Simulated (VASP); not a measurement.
# KCeS2: structure and properties in VASP

What structure and properties does PBEsol + U give KCeS2, and how near are they to the measured ones? The steps: full relaxation (PBEsol + U), second relaxation, density, ELF and potential (PBEsol + U), bands along the symmetry lines (PBEsol + U), total and projected DOS (PBEsol + U), zone-centre phonons (PBEsol + U), volume scan with PBEsol + U and fit for PBEsol + U. The start is a computed cell from the Materials Project.

Main program and level: VASP 6.6.1; PBEsol, DFT+U (Ce f 6 eV), spin-polarised from a ferromagnetic start (one magnetic atom a cell); plane waves and PAW (K_sv, Ce, S), in the first sound run; inputs show where later runs differ.

**What experiment says.**

For KCeS2, alpha-NaFeO2 type delafossite (small isolated crystal from carbonate melt sulfidation, 100 K), “Long-range magnetic order in the tilde S=1/2 triangular lattice antiferromagnet KCeS2” (2020, arxiv:2005.06300) gives, by single-crystal X-ray diffraction: lattice constant a (a, hexagonal setting) 4.2225 ± 0.0002 Å; lattice constant c (c, hexagonal setting) 21.806 ± 0.001 Å.

Report form: the programs' logs are mostly left out.

**1. Starting point**

Before any relaxation, the start is as follows. Symmetry: R-3m, No. 166, trigonal system. The conventional cell has a = 4.236 Å, b = 4.236 Å, c = 21.975 Å, α = 90.00°, β = 90.00°, γ = 120.00°. Nearest to K lie 6 S at 3.25 Å. Nearest to Ce lie 6 S at 2.88 Å. Nearest to S lie 3 Ce at 2.88 Å and 3 K at 3.25 Å. Farther neighbours and most contacts between anions are not listed.

As a file:

```
K Ce S
1.0
     2.11792    1.22278    7.32508
    -2.11792    1.22278    7.32508
     0.00000   -2.44556    7.32508
K Ce S
1 1 2
Direct
  0.50000 0.50000 0.50000
  0.00000 0.00000 0.00000
  0.26388 0.26388 0.26388
  0.73612 0.73612 0.73612
```

**2. Full relaxation (PBEsol + U)**

Properties are meant for the cell that this level of theory prefers, so cell and atoms are relaxed first (ISIF = 3) until forces and stress are small; EDIFFG sets the threshold. PBEsol restores the gradient expansion of exchange and is tuned for the cells of solids. A Hubbard U penalises fractional filling of the localised shell, which semilocal functionals favour.

The input, INCAR:

```
SYSTEM = KCeS2
PREC = Accurate
ENCUT = 400
EDIFF = 1E-06
NELM = 150
ISMEAR = 0
SIGMA = 0.05
LREAL = .FALSE.
ALGO = Normal
GGA = PS
NBANDS = 24
ISPIN = 2
MAGMOM = 0 1 0 0
LDAU = .TRUE.
LDAUTYPE = 2
LDAUL = -1 3 -1
LDAUU = 0 6 0
LDAUJ = 0 0 0
LDAUPRINT = 1
LASPH = .TRUE.
LMAXMIX = 6
AMIX = 0.2
BMIX = 1E-04
AMIX_MAG = 0.8
BMIX_MAG = 1E-04
LORBIT = 11
LWAVE = .FALSE.
LCHARG = .FALSE.
KPAR = 4
IBRION = 2
NSW = 60
ISIF = 3
EDIFFG = -0.01
```

The input, POSCAR:

```
KCeS2
1.0
    2.1179186841      1.2227809224      7.3250765712
   -2.1179186841      1.2227809224      7.3250765712
    0.0000000000     -2.4455618448      7.3250765712
K Ce S
1 1 2
Direct
    0.5000000000      0.5000000000      0.5000000000
    0.0000000000      0.0000000000      0.0000000000
    0.2638819200      0.2638819200      0.2638819200
    0.7361180800      0.7361180800      0.7361180800
```

The input, KPOINTS:

```
Automatic mesh
0
Gamma
6 6 6
0 0 0
```

PAW data sets: K_sv, Ce and S (PBE family, release 64).

Command:

```sh
> mpirun -np 4 vasp_std
```

Run time: 10 min. Hardware: 4 MPI ranks of AMD EPYC 7R43, shared host; peak memory 2.1 GiB.

The cell holds one magnetic atom, so no antiferromagnetic order fits into it. Experiment finds antiferromagnetic order in this phase (below 0.38 K, arxiv:2005.06300), so this ferromagnetic run describes another state. The gap is read on the k-mesh alone, so it is an upper bound where the band edges lie off the mesh. Direct gaps are counted within one spin. DFT+U on an f shell has many metastable occupations, and no search among them was made. The valence top and the conduction bottom belong to opposite spins. The PAW data sets were made with PBE, which is usual practice but a small mismatch for other functionals. The run keeps the 12 symmetry operations of its start, so it cannot find a distortion of lower symmetry.

The steps of the relaxation:

| step | energy less that of the first step (eV) | largest force (eV/Å) | pressure (GPa) | volume (Å³) |
| --- | --- | --- | --- | --- |
| 1 | 0.0000 | 0.0183 | -0.81 | 113.82 |
| 2 | -0.0043 | 0.1281 | 0.26 | 111.46 |
| 3 | -0.0047 | 0.1028 | 0.01 | 111.99 |
| 4 | -0.0056 | 0.0770 | 0.00 | 111.82 |
| 5 | -0.0067 | 0.0003 | 0.01 | 111.32 |

| conventional cell, symmetrised | before | after | change |
| --- | --- | --- | --- |
| a (Å) | 4.236 | 4.209 | -0.6 % |
| b (Å) | 4.236 | 4.209 | -0.6 % |
| c (Å) | 21.975 | 21.772 | -0.9 % |
| volume (Å³/atom) | 28.46 | 27.83 | -2.2 % |

The atoms that moved most (Å, as changes of fractional coordinates times the final cell):

| atom | dx | dy | dz | length |
| --- | --- | --- | --- | --- |
| S4 | 0.000 | 0.000 | 0.020 | 0.020 |
| S3 | 0.000 | 0.000 | -0.020 | 0.020 |

The relaxed structure:

```xyz
4
Lattice="2.1043 1.2149 7.2573 -2.1043 1.2149 7.2573 0.0000 -2.4298 7.2573" Properties=species:S:1:pos:R:3 pbc="T T T"
K     0.0000    0.0000   10.8859
Ce    0.0000    0.0000    0.0000
S     0.0000    0.0000    5.7254
S     0.0000    0.0000   16.0465
```

Numbers from this step:

- electrons: 33
- bands: 24
- irreducible k-points: 32
- symmetry operations: 12
- free energy (TOTEN): -22.88 eV
- Fermi energy: 2.515 eV
- pressure: 0.01046 GPa
- moment of the cell, from the last line of the log: 1 μB
- metallic: no
- valence top at k: 0, 0, 0
- conduction bottom at k: 0.5, 0.5, 0
- least direct gap on the k-mesh, within one spin: 2.585 eV
- SCF cycles over all ionic steps: 63
- gap on the k-mesh: 2.238 eV

Spin moment in the PAW sphere by atom:

| atom | spin moment in the PAW sphere (μB) |
| --- | --- |
| K1 | 0.000 |
| Ce2 | 0.992 |
| S3 | -0.010 |
| S4 | -0.010 |

It ends with forces under 0.001 eV/Å and a pressure of 0.01 GPa.

**3. Second relaxation**

The basis stayed that of the start cell while the cell moved. A rerun from the cell reached resets it; the error of the finite cutoff stays.

INCAR is that of step 2.

The input, POSCAR:

```
KCeS2
1.0
    2.1042948220      1.2149151820      7.2572895979
   -2.1042948220      1.2149151820      7.2572895979
    0.0000000000     -2.4298303639      7.2572895979
K Ce S
1 1 2
Direct
    0.5000000000      0.5000000000      0.5000000000
    0.0000000000      0.0000000000      0.0000000000
    0.2629701593      0.2629701593      0.2629701593
    0.7370298407      0.7370298407      0.7370298407
```

KPOINTS is that of step 2.

Command:

```sh
> mpirun -np 4 vasp_std
```

Elapsed: 4 min, on 4 MPI ranks; peak memory 2.1 GiB; 16 min of CPU time.

Little changed from the start: no atom moved by 0.005 Å and no cell edge by 0.1 %.

This step gave:

```
pressure                        : 0.01713 GPa
SCF cycles over all ionic steps : 25
```

It ends with forces under 0.001 eV/Å and a pressure of 0.02 GPa. The volume moved by under 0.01 %: the run met its threshold at the first step.

**4. Density, ELF and potential (PBEsol + U)**

The relaxed cell gets a fresh self-consistent run, on a basis set for its own volume, to fix the density and to check the remaining stress.

Changes to INCAR since step 3:

```diff
@@ -27,7 +27,5 @@
 LWAVE = .FALSE.
-LCHARG = .FALSE.
-KPAR = 4
-IBRION = 2
-NSW = 60
-ISIF = 3
-EDIFFG = -0.01
+LCHARG = .TRUE.
+ISIF = 2
+LELF = .TRUE.
+LVHAR = .TRUE.
```

POSCAR is that of step 3.

KPOINTS is that of step 3.

Command:

```sh
> mpirun -np 4 vasp_std
```

Wall time 4.1 min (4 MPI ranks); peak memory 0.91 GiB.

With spin, VASP writes an ELF for each channel.

This step gave:

```
SCF cycles : 25
```

Valence electrons inside each PAW sphere by angular momentum. Sphere charges, by row:

| atom | s (e) | p (e) | d (e) | f (e) | tot (e) |
| --- | --- | --- | --- | --- | --- |
| K1 | 1.959 | 5.568 | 0.034 | 0 | 7.561 |
| Ce2 | 2.013 | 5.735 | 0.663 | 1.086 | 9.497 |
| S3 | 1.319 | 2.423 | 0 | 0 | 3.743 |
| S4 | 1.319 | 2.423 | 0 | 0 | 3.743 |

Spin density in the ac plane of the conventional cell at fractional y = 0.000, with atoms of K and Ce and S within 0.2 Å of it.

Values in units of 1e-1 e/Å³, 24 rows by 14 columns, each cell a mean:
```
6.6 2.8 0.6 0.1 0.0 0.0 0.0 0.0 0.0 0.0 0.0 0.2 1.3 4.7
0.3 0.1 0.0 0.0 0.0 0.0 0.0 0.0 0.0 0.0 0.0 0.0 0.0 0.2
0.0 0.0 0.0 0.0 0.0 0.0 0.0 0.0 0.0 0.0 0.0 0.0 0.0 0.0
0.0 0.0 0.0 0.0 0.0 0.0 0.0 0.0 0.0 0.0 0.0 0.0 0.0 0.0
0.0 0.0 0.0 0.0 0.0 0.0 0.0 0.0 0.0 0.0 0.0 0.0 0.0 0.0
0.0 0.0 0.0 0.0 0.0 0.0 0.0 0.0 0.0 0.0 0.0 0.0 0.0 0.0
0.0 0.0 0.0 0.0 0.0 0.0 0.0 0.0 0.0 0.0 0.0 0.0 0.0 0.0
0.0 0.0 0.0 0.0 0.0 0.0 0.2 0.2 0.1 0.0 0.0 0.0 0.0 0.0
0.0 0.0 0.0 0.0 0.0 0.0 0.0 0.0 0.0 0.0 0.0 0.0 0.0 0.0
0.0 0.0 0.0 0.0 0.0 0.0 0.0 0.0 0.0 0.0 0.0 0.0 0.0 0.0
0.0 0.0 0.0 0.0 0.0 0.0 0.0 0.0 0.0 0.0 0.0 0.0 0.0 0.0
0.0 0.0 0.0 0.0 0.0 0.0 0.0 0.0 0.0 0.0 0.0 0.0 0.0 0.0
0.0 0.0 0.0 0.0 0.0 0.0 0.0 0.0 0.0 0.0 0.0 0.0 0.0 0.0
0.0 0.0 0.0 0.0 0.0 0.0 0.0 0.0 0.0 0.0 0.0 0.0 0.0 0.0
0.0 0.0 0.0 0.0 0.0 0.0 0.0 0.0 0.0 0.0 0.0 0.0 0.0 0.0
0.0 0.0 0.0 0.0 0.0 0.0 0.0 0.0 0.0 0.0 0.0 0.0 0.0 0.0
0.0 0.0 0.0 0.0 0.0 0.0 0.1 0.2 0.1 0.0 0.0 0.0 0.0 0.0
0.0 0.0 0.0 0.0 0.0 0.0 0.0 0.0 0.0 0.0 0.0 0.0 0.0 0.0
0.0 0.0 0.0 0.0 0.0 0.0 0.0 0.0 0.0 0.0 0.0 0.0 0.0 0.0
0.0 0.0 0.0 0.0 0.0 0.0 0.0 0.0 0.0 0.0 0.0 0.0 0.0 0.0
0.0 0.0 0.0 0.0 0.0 0.0 0.0 0.0 0.0 0.0 0.0 0.0 0.0 0.0
0.0 0.0 0.0 0.0 0.0 0.0 0.0 0.0 0.0 0.0 0.0 0.0 0.0 0.0
0.7 0.2 0.0 0.0 0.0 0.0 0.0 0.0 0.0 0.0 0.0 0.0 0.1 0.5
8.3 4.1 1.0 0.1 0.0 0.0 0.0 0.0 0.0 0.0 0.0 0.3 2.1 6.2
```
Columns run along a (4.2 Å), rows up along c (21.8 Å), edges of the conventional cell, whose origin can differ from the input's. Atoms in or near the plane, at fractional coordinates: K at (0.00, 0.50), Ce at (0.00, 0.00), S at (0.00, 0.26), S at (0.00, 0.74).

ELF of up spins in the ac plane of the conventional cell at fractional y = 0.000, with atoms of K and Ce and S within 0.2 Å of it. It is the smooth field of the valence electrons, not physical close to the nuclei.

Ten even steps from '0' (0.02) to '9' (0.85), each cell a mean:
```
78851234313688
32124788863113
00013444432100
00000011100000
65310011100246
89986200147999
58997300158997
87631123212478
11001123211001
00135677764200
32112567631123
78861000003797
78841011002688
11013678752111
00124666653100
22100123210012
88752122113688
58997300158996
99985200036899
54200022100134
00000011000000
00024555553100
53224688752124
68961123213797
```
Columns run along a (4.2 Å), rows up along c (21.8 Å), edges of the conventional cell, whose origin can differ from the input's. Atoms in or near the plane, at fractional coordinates: K at (0.00, 0.50), Ce at (0.00, 0.00), S at (0.00, 0.26), S at (0.00, 0.74).

Valence density in the ac plane of the conventional cell at fractional y = 0.000, with atoms of K and Ce and S within 0.2 Å of it. It is the smooth field of the valence electrons, not physical close to the nuclei.

Ten steps, logarithmic in the rise over the least value, from '_' (0.0 e/Å³) to '@' (3.4 e/Å³), each cell a mean:
```
%%%%##**==----------==**%%%%
==----------======--------==
______..::::------::....____
________..::::::::..________
--::::......::::::....::::--
******++--::......::==++****
++####**==--::::::--++**##**
++++==------======----====++
......::--========--::::....
____..::--========--::....__
==--::::::::----::::::::--==
@@@@##++::..______..--**%%@@
@@%%##==::..........--**%%@@
::::::::::--------::::..::::
____..::--========--::....__
::::::::--========--::::::::
****++==--------------==++**
++####**==::....::--++**##**
****++==--........::--++****
::::......::::::::........::
________..::::::::..________
____....::--------::::..____
++++==------======------==++
%%%%%%**==--::::::--++##%%%%
```
Columns run along a (4.2 Å), rows up along c (21.8 Å), edges of the conventional cell, whose origin can differ from the input's. Atoms in or near the plane, at fractional coordinates: K at (0.00, 0.50), Ce at (0.00, 0.00), S at (0.00, 0.26), S at (0.00, 0.74).

In this run the pressure is 0.02 GPa, small enough to go on.

**5. Bands along the symmetry lines (PBEsol + U)**

This step: PBEsol, DFT+U (Ce f 6 eV), spin-polarised from a ferromagnetic start; plane waves and PAW (K_sv, Ce, S) (VASP 6.6.1).

Levels along the symmetry lines show where the bands peak and cross; KPOINTS_OPT computes them in the converged potential.

Changes to INCAR since step 4:

```diff
@@ -10,5 +10,5 @@
 GGA = PS
-NBANDS = 24
+NBANDS = 32
 ISPIN = 2
-MAGMOM = 0 1 0 0
+MAGMOM = -0 0.992 -0.01 -0.01
 LDAU = .TRUE.
@@ -27,5 +27,3 @@
 LWAVE = .FALSE.
-LCHARG = .TRUE.
-ISIF = 2
-LELF = .TRUE.
-LVHAR = .TRUE.
+LCHARG = .FALSE.
+KPAR = 4
```

POSCAR is that of step 4.

KPOINTS is that of step 4.

The input, KPOINTS_OPT:

```
Line mode
16
Line-mode
Reciprocal
  0.00000000   0.00000000   0.00000000 GAMMA
  0.50000000   0.00000000   0.00000000 L

  0.50000000   0.00000000   0.00000000 L
  0.50000000   0.18534989  -0.18534989 B1

  0.81465011   0.50000000   0.18534989 B
  0.50000000   0.50000000   0.50000000 Z

  0.50000000   0.50000000   0.50000000 Z
  0.00000000   0.00000000   0.00000000 GAMMA

  0.00000000   0.00000000   0.00000000 GAMMA
  0.34267494   0.00000000  -0.34267494 X

  0.65732506   0.34267494   0.00000000 Q
  0.50000000   0.50000000   0.00000000 F

  0.50000000   0.50000000   0.00000000 F
  0.65732506   0.65732506   0.18534989 P1

  0.65732506   0.65732506   0.18534989 P1
  0.50000000   0.50000000   0.50000000 Z

  0.50000000   0.00000000   0.00000000 L
  0.81465011   0.34267494   0.34267494 P
```

Command:

```sh
> mpirun -np 4 vasp_std
```

It took 11 min on 4 MPI ranks; peak memory 2.4 GiB; 44 min of CPU time.

Spin-orbit coupling is off here; with elements this heavy it splits and shifts levels by tenths of an eV or more.

This step gave:

```
bands                             : 32
Fermi energy                      : 2.642 eV
least gap on mesh and path        : 2.238 eV
least direct gap on mesh and path : 2.585 eV
```

Spin up. Electronic bands along the path, in eV, zero at the valence-band top; v1 is the highest filled band, c1 the lowest empty one:

| point | v4 | v3 | v2 | v1 | c1 | c2 | c3 | c4 |
| --- | --- | --- | --- | --- | --- | --- | --- | --- |
| Γ | -1.05 | -0.21 | -0.02 | -0.02 | 3.41 | 3.41 | 3.90 | 3.94 |
| 0.53 of the way | -1.31 | -0.98 | -0.38 | -0.24 | 3.01 | 4.23 | 4.25 | 4.54 |
| L | -1.27 | -0.96 | -0.70 | -0.43 | 2.73 | 4.50 | 4.68 | 4.88 |
| 0.53 of the way | -1.02 | -1.00 | -0.94 | -0.59 | 3.30 | 4.24 | 4.33 | 4.68 |
| B1 | -1.06 | -0.97 | -0.95 | -0.57 | 3.43 | 3.89 | 4.22 | 4.75 |
| jump to B | -1.06 | -0.97 | -0.95 | -0.57 | 3.43 | 3.89 | 4.22 | 4.75 |
| 0.47 of the way | -1.00 | -0.85 | -0.72 | -0.24 | 3.18 | 3.30 | 4.57 | 4.60 |
| Z | -1.08 | -1.00 | -0.15 | -0.15 | 3.49 | 3.49 | 3.84 | 4.73 |
| 0.53 of the way | -1.05 | -0.54 | -0.07 | -0.07 | 3.45 | 3.45 | 3.87 | 4.36 |
| Γ | -1.05 | -0.21 | -0.02 | -0.02 | 3.41 | 3.41 | 3.90 | 3.94 |
| 0.53 of the way | -1.02 | -0.99 | -0.78 | -0.28 | 3.52 | 3.61 | 4.63 | 4.65 |
| X | -1.03 | -1.00 | -0.95 | -0.57 | 3.46 | 4.05 | 4.07 | 4.75 |
| jump to Q | -1.03 | -1.00 | -0.95 | -0.57 | 3.46 | 4.05 | 4.07 | 4.75 |
| 0.53 of the way | -1.05 | -0.95 | -0.80 | -0.44 | 2.64 | 4.34 | 4.52 | 4.80 |
| F | -1.15 | -0.95 | -0.41 | -0.35 | 2.24 | 4.58 | 4.82 | 4.88 |
| 0.47 of the way | -1.14 | -0.95 | -0.42 | -0.35 | 2.26 | 4.57 | 4.81 | 4.87 |
| P1 | -1.13 | -0.95 | -0.46 | -0.36 | 2.33 | 4.55 | 4.78 | 4.86 |
| 0.53 of the way | -1.02 | -0.90 | -0.34 | -0.29 | 2.86 | 4.03 | 4.05 | 4.52 |
| Z | -1.08 | -1.00 | -0.15 | -0.15 | 3.49 | 3.49 | 3.84 | 4.73 |
| jump to L | -1.27 | -0.96 | -0.70 | -0.43 | 2.73 | 4.50 | 4.68 | 4.88 |
| 0.53 of the way | -1.18 | -0.95 | -0.61 | -0.40 | 2.56 | 4.57 | 4.71 | 4.87 |
| P | -1.13 | -0.95 | -0.46 | -0.36 | 2.33 | 4.55 | 4.78 | 4.86 |

Of the projections kept (K, Ce, S), the largest for each band there; the rest of the weight can lie on other orbitals:

| point | v4 | v3 | v2 | v1 | c1 | c2 | c3 | c4 |
| --- | --- | --- | --- | --- | --- | --- | --- | --- |
| Γ | Ce 1.00 | S 0.88 | S 0.90 | S 0.90 | Ce 0.97 | Ce 0.97 | Ce 0.79 | S 0.42 |
| L | S 0.81 | Ce 0.99 | S 0.86 | S 0.88 | Ce 0.82 | Ce 0.92 | Ce 0.98 | Ce 1.00 |
| B1 | S 0.80 | S 0.82 | Ce 1.00 | S 0.88 | Ce 0.90 | Ce 0.84 | Ce 0.91 | Ce 0.98 |
| B | S 0.80 | S 0.82 | Ce 1.00 | S 0.88 | Ce 0.90 | Ce 0.84 | Ce 0.91 | Ce 0.98 |
| Z | Ce 0.77 | Ce 0.64 | S 0.89 | S 0.89 | Ce 0.98 | Ce 0.98 | Ce 0.81 | Ce 0.90 |
| Γ | Ce 1.00 | S 0.88 | S 0.90 | S 0.90 | Ce 0.97 | Ce 0.97 | Ce 0.79 | S 0.42 |

Spin down. The electronic bands at the labelled points (eV, zero at the valence-band top; v1 is the highest filled band, c1 the lowest empty one):

| point | v4 | v3 | v2 | v1 | c1 | c2 | c3 | c4 |
| --- | --- | --- | --- | --- | --- | --- | --- | --- |
| Γ | -1.59 | -0.21 | 0.00 | 0.00 | 3.60 | 3.60 | 3.97 | 4.08 |
| 0.53 of the way | -1.37 | -1.26 | -0.35 | -0.23 | 3.13 | 4.46 | 4.50 | 4.76 |
| L | -1.27 | -1.25 | -0.69 | -0.41 | 2.88 | 4.69 | 5.15 | 5.29 |
| 0.53 of the way | -1.16 | -1.00 | -0.97 | -0.58 | 3.48 | 4.48 | 4.61 | 5.05 |
| B1 | -1.46 | -1.05 | -0.96 | -0.55 | 3.61 | 4.11 | 4.50 | 5.22 |
| jump to B | -1.46 | -1.05 | -0.96 | -0.55 | 3.61 | 4.11 | 4.50 | 5.22 |
| 0.47 of the way | -1.40 | -0.82 | -0.72 | -0.22 | 3.29 | 3.47 | 4.83 | 4.92 |
| Z | -1.53 | -1.03 | -0.13 | -0.13 | 3.69 | 3.69 | 4.00 | 4.76 |
| 0.53 of the way | -1.56 | -0.54 | -0.06 | -0.06 | 3.64 | 3.64 | 4.03 | 4.41 |
| Γ | -1.59 | -0.21 | 0.00 | 0.00 | 3.60 | 3.60 | 3.97 | 4.08 |
| 0.53 of the way | -1.56 | -0.99 | -0.78 | -0.27 | 3.68 | 3.80 | 4.95 | 4.99 |
| X | -1.49 | -1.02 | -0.99 | -0.55 | 3.65 | 4.29 | 4.31 | 5.21 |
| jump to Q | -1.49 | -1.02 | -0.99 | -0.55 | 3.65 | 4.29 | 4.31 | 5.21 |
| 0.53 of the way | -1.18 | -1.03 | -0.78 | -0.43 | 2.78 | 4.58 | 4.80 | 5.30 |
| F | -1.24 | -1.11 | -0.40 | -0.33 | 2.37 | 4.88 | 5.29 | 5.33 |
| 0.47 of the way | -1.26 | -1.11 | -0.41 | -0.33 | 2.39 | 4.87 | 5.28 | 5.30 |
| P1 | -1.31 | -1.10 | -0.45 | -0.34 | 2.46 | 4.84 | 5.25 | 5.26 |
| 0.53 of the way | -1.40 | -0.89 | -0.32 | -0.28 | 2.97 | 4.23 | 4.29 | 4.62 |
| Z | -1.53 | -1.03 | -0.13 | -0.13 | 3.69 | 3.69 | 4.00 | 4.76 |
| jump to L | -1.27 | -1.25 | -0.69 | -0.41 | 2.88 | 4.69 | 5.15 | 5.29 |
| 0.53 of the way | -1.31 | -1.15 | -0.60 | -0.38 | 2.70 | 4.82 | 5.16 | 5.28 |
| P | -1.31 | -1.10 | -0.45 | -0.34 | 2.46 | 4.84 | 5.25 | 5.26 |

Of the projections kept (K, Ce, S), the largest for each band there; the rest of the weight can lie on other orbitals:

| point | v4 | v3 | v2 | v1 | c1 | c2 | c3 | c4 |
| --- | --- | --- | --- | --- | --- | --- | --- | --- |
| Γ | S 0.72 | S 0.90 | S 0.91 | S 0.91 | Ce 0.97 | Ce 0.97 | S 0.61 | Ce 0.86 |
| L | S 0.77 | S 0.84 | S 0.89 | S 0.89 | Ce 0.82 | Ce 0.81 | Ce 0.96 | Ce 1.00 |
| B1 | S 0.77 | S 0.81 | S 0.82 | S 0.88 | Ce 0.89 | Ce 0.80 | Ce 0.88 | Ce 0.96 |
| B | S 0.77 | S 0.81 | S 0.82 | S 0.88 | Ce 0.89 | Ce 0.80 | Ce 0.88 | Ce 0.96 |
| Z | S 0.71 | S 0.89 | S 0.90 | S 0.90 | Ce 0.98 | Ce 0.98 | Ce 0.81 | Ce 0.80 |
| Γ | S 0.72 | S 0.90 | S 0.91 | S 0.91 | Ce 0.97 | Ce 0.97 | S 0.61 | Ce 0.86 |

The path finds the gap of the mesh within 0.02 eV, so the mesh comes close to both band edges.

(Continued in part 2 of 2.)

[Lines on the potential files, build, host, timing and source positions are cut from VASP's logs without a mark.]

[Logs are printed without paths, hosts, clocks, repeated set-up lines and the standing remarks that a program may print on its own settings, such as how far it seeks lower states.]

[Hosts, paths, dates, database ids (printed as entryN), source tags and the programs' standing remarks are cut or masked in the printed files.]

[A measured line is paired with the nearest computed mode of its activity, which favours agreement.]

[In band tables of VASP the shares of atoms and orbitals are scaled to a sum of 1 inside the atoms' spheres.]
